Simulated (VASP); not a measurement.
# TiRh (Pm-3m) in VASP: a series of runs, part 2 of 2

VASP 6.6.1.

## 3. Relaxation of cell and atoms, PBEsol

This run uses another cell than the first one, of 15.12 Å³/atom, 1.043 times its volume.

INCAR

```
SYSTEM = TiRh
PREC = Accurate ; ENCUT = 600
EDIFF = 1E-6 ; ISMEAR = -1
SIGMA = 0.1 ; LREAL = .FALSE.
LASPH = .TRUE. ; NELM = 60
ALGO = Normal ; ISIF = 3
LWAVE = .FALSE. ; LCHARG = .FALSE.
GGA = PS ; IBRION = 2
NSW = 80 ; EDIFFG = -0.02
```

KPOINTS

```
regular mesh
0
G
  15 15 15
  0 0 0
```

POSCAR

```
TiRh
1.0
    3.1152000000      0.0000000000      0.0000000000
    0.0000000000      3.1152000000      0.0000000000
    0.0000000000      0.0000000000      3.1152000000
Ti Rh
1 1
Direct
    0.5000000000      0.5000000000      0.5000000000
    0.0000000000      0.0000000000      0.0000000000
```

Potentials or basis: VASP PAW PBE potentials, release 64 (Ti_sv, Rh_pv).

On the command line:

```console
$ cat potpaw_PBE.64/Ti_sv/POTCAR potpaw_PBE.64/Rh_pv/POTCAR > POTCAR
$ mpirun -np 1 vasp_std > vasp.out
```

OUTCAR:

```text
SYSTEM = TiRh
   PREC = Accurate
   ENCUT = 600
   EDIFF = 1E-6
   ISMEAR = -1
   LREAL = .FALSE.
   LASPH = .TRUE.
   NELM = 60
   ISIF = 3
   GGA = PS
   IBRION = 2
   NSW = 80
   EDIFFG = -0.02

 ion  position               nearest neighbor table
   1  0.500  0.500  0.500-   2 2.70   2 2.70   2 2.70   2 2.70   2 2.70   2 2.70   2 2.70   2 2.70

   2  0.000  0.000  0.000-   1 2.70   1 2.70   1 2.70   1 2.70   1 2.70   1 2.70   1 2.70   1 2.70

  LATTYP: Found a simple cubic cell.
 ALAT       =     3.1152000000

  Lattice vectors:

 A1 = (   3.1152000000,   0.0000000000,   0.0000000000)
 A2 = (   0.0000000000,   3.1152000000,   0.0000000000)
 A3 = (   0.0000000000,   0.0000000000,   3.1152000000)

Analysis of symmetry for initial positions (statically):
=====================================================================
 Subroutine PRICEL returns:
 Original cell was already a primitive cell.

 Routine SETGRP: Setting up the symmetry group for a
 simple cubic supercell.

 Subroutine GETGRP returns: Found 48 space group operations
 (whereof 48 operations were pure point group operations)
 out of a pool of 48 trial point group operations.

The static configuration has the point symmetry O_h .

Analysis of symmetry for dynamics (positions and initial velocities):
=====================================================================
 Subroutine PRICEL returns:
 Original cell was already a primitive cell.

 Routine SETGRP: Setting up the symmetry group for a
 simple cubic supercell.

 Subroutine GETGRP returns: Found 48 space group operations
 (whereof 48 operations were pure point group operations)
 out of a pool of 48 trial point group operations.

The dynamic configuration has the point symmetry O_h .

 Subroutine INISYM returns: Found 48 space group operations
 (whereof 48 operations are pure point group operations),
[... 123 lines left out ...]
   AEXX    =    0.0000 exact exchange contribution
   IVDW    =     0    specifies the selected vdW correction
   LEPSILON=     F    determine dielectric tensor
   LRPA    =     F    only Hartree local field effects (RPA)
 conjugate gradient relaxation of ions
 non-spin polarized calculation
  energy-cutoff  :      600.00
  volume of cell :       30.23
 maximum number of plane-waves:      1021
 NGX is ok and might be reduce to    28
   NGX = 13   NGY = 13   NGZ = 13

--------------------------------------- Ionic step        1  -------------------------------------------

 number of electron      26.9999996 magnetization

 Free energy of the ion-electron system (eV)
  ---------------------------------------------------
  ext. energy  EPLUGINS =         0.00000000
  ---------------------------------------------------
  free energy    TOTEN  =       -17.93494119 eV

  energy without entropy =      -17.84222390  energy(sigma->0) =      -17.88858255

------------------------ aborting loop because EDIFF is reached ----------------------------------------

  FORCE on cell =-STRESS in cart. coord.  units (eV):
  Direction    XX          YY          ZZ          XY          YZ          ZX
  --------------------------------------------------------------------------------------
  -------------------------------------------------------------------------------------
  Total       -1.5071045     -1.5071045     -1.5071045     -0.0000000     -0.0000000      0.0000000
  in kB      -79.8722915    -79.8722915    -79.8722915     -0.0000000     -0.0000000      0.0000000
  external PRESSURE =     -79.8722915 kB  Pullay stress =       0.0000000 kB
[... 59 lines left out ...]
--------------------------------------- Ionic step        3  -------------------------------------------

 number of electron      27.0000002 magnetization

 Free energy of the ion-electron system (eV)
  ---------------------------------------------------
  ext. energy  EPLUGINS =         0.00000000
  ---------------------------------------------------
  free energy    TOTEN  =       -17.96748888 eV

  energy without entropy =      -17.87817605  energy(sigma->0) =      -17.92283246

 E-fermi :  11.1516     XC(G=0): -13.2057

 val. band max:       11.1511750377   @ k =   0.4667   0.4667   0.2000
 cond. band min:      11.1527651967   @ k =   0.4000   0.4000   0.3333
 fundamental gap:      0.0015901589
 Fermi energy:        11.1515552216

 k-point     1 :       0.0000    0.0000    0.0000
  band No.  band energies     occupation
      1     -46.1484      2.00000
      2     -35.6871      2.00000
      3     -35.6871      2.00000
      4     -35.6871      2.00000
      5     -22.3743      2.00000
      6     -22.3743      2.00000
[... 457 lines left out ...]
      4     -35.6751      2.00000
      5     -22.5434      2.00000
      6     -22.4413      2.00000
[... 9 lines left out ...]
     16      12.2216      0.00005
     17      12.2646      0.00003

 [... further k-points ...]

------------------------ aborting loop because EDIFF is reached ----------------------------------------

  FORCE on cell =-STRESS in cart. coord.  units (eV):
  Direction    XX          YY          ZZ          XY          YZ          ZX
  --------------------------------------------------------------------------------------
  -------------------------------------------------------------------------------------
  Total       -0.0326724     -0.0326724     -0.0326724      0.0000000     -0.0000000     -0.0000000
  in kB       -1.8052529     -1.8052529     -1.8052529      0.0000000     -0.0000000     -0.0000000
  external PRESSURE =      -1.8052529 kB  Pullay stress =       0.0000000 kB
[... 17 lines left out ...]
  FREE ENERGIE OF THE ION-ELECTRON SYSTEM (eV)
  ---------------------------------------------------
  free  energy   TOTEN  =       -17.9674888763 eV

  energy  without entropy=      -17.8781760473  energy(sigma->0) =      -17.92283246

 reached required accuracy - stopping structural energy minimisation
```

OSZICAR:

```text
N       E                     dE             d eps       ncg     rms          rms(c)
DAV:   1     0.313082102138E+03    0.31308E+03   -0.16860E+04  4080   0.207E+03
DAV:   2     0.149835061432E+01   -0.31158E+03   -0.30804E+03  4203   0.561E+02
DAV:   3    -0.196613106249E+02   -0.21160E+02   -0.20731E+02  7294   0.128E+02
[... 32 lines left out ...]
DAV:   6    -0.179619714246E+02   -0.51989E-02   -0.92655E-03  5318   0.639E-01    0.510E-01
DAV:   7    -0.179682367068E+02   -0.62653E-02   -0.23798E-02  5673   0.121E+00    0.348E-01
DAV:   8    -0.179674898161E+02    0.74689E-03   -0.84424E-03  5744   0.785E-01    0.508E-02
DAV:   9    -0.179674973294E+02   -0.75133E-05   -0.10513E-04  4474   0.948E-02    0.243E-02
DAV:  10    -0.179674892859E+02    0.80435E-05   -0.83596E-05  5941   0.635E-02    0.423E-03
DAV:  11    -0.179674888763E+02    0.40965E-06   -0.24875E-06  3209   0.142E-02
   3 F= -.17967489E+02 E0= -.17922832E+02  d E =-.325477E-01
```

Run time: 3.2 min. Hardware: 1 thread of Intel Xeon Platinum 8259CL at 2.50GHz (Skylake/Cascade Lake), shared host; peak memory 0.23 GiB.

What came out:

```
Free energy                            : -17.9675 eV
Relaxed volume                         : 14.50 Å³/atom
Relaxed cell                           : a = 3.072 Å, b = 3.072 Å, c = 3.072 Å, α = 90.00°, β = 90.00°, γ = 90.00°
Space group after relaxing (to 0.05 Å) : Pm-3m (No. 221)
Energy gained by relaxing              : 16.3 meV/atom
Ionic steps                            : 3
Pressure after relaxing                : -0.2 GPa
```

Step by step:
| step | energy change (eV) | largest force (eV/Å) | pressure (GPa) | volume (Å³) |
| --- | --- | --- | --- | --- |
| 1 | 0.0000 | 0.0000 | -7.99 | 30.23 |
| 2 | 0.0600 | 0.0000 | 16.42 | 27.05 |
| 3 | -0.0325 | 0.0000 | -0.18 | 29.00 |

Final structure:
```cif
data_structure
_symmetry_space_group_name_H-M 'P 1'
_symmetry_Int_Tables_number 1
_cell_length_a 3.0722
_cell_length_b 3.0722
_cell_length_c 3.0722
_cell_angle_alpha 90.000
_cell_angle_beta 90.000
_cell_angle_gamma 90.000
_cell_volume 29.00
loop_
_atom_site_label
_atom_site_type_symbol
_atom_site_fract_x
_atom_site_fract_y
_atom_site_fract_z
_atom_site_occupancy
Ti1 Ti 0.50000 0.50000 0.50000 1
Rh1 Rh 0.00000 0.00000 0.00000 1
```

Caveat: the PAW data sets were made with another functional, which shifts forces and pressure a little.
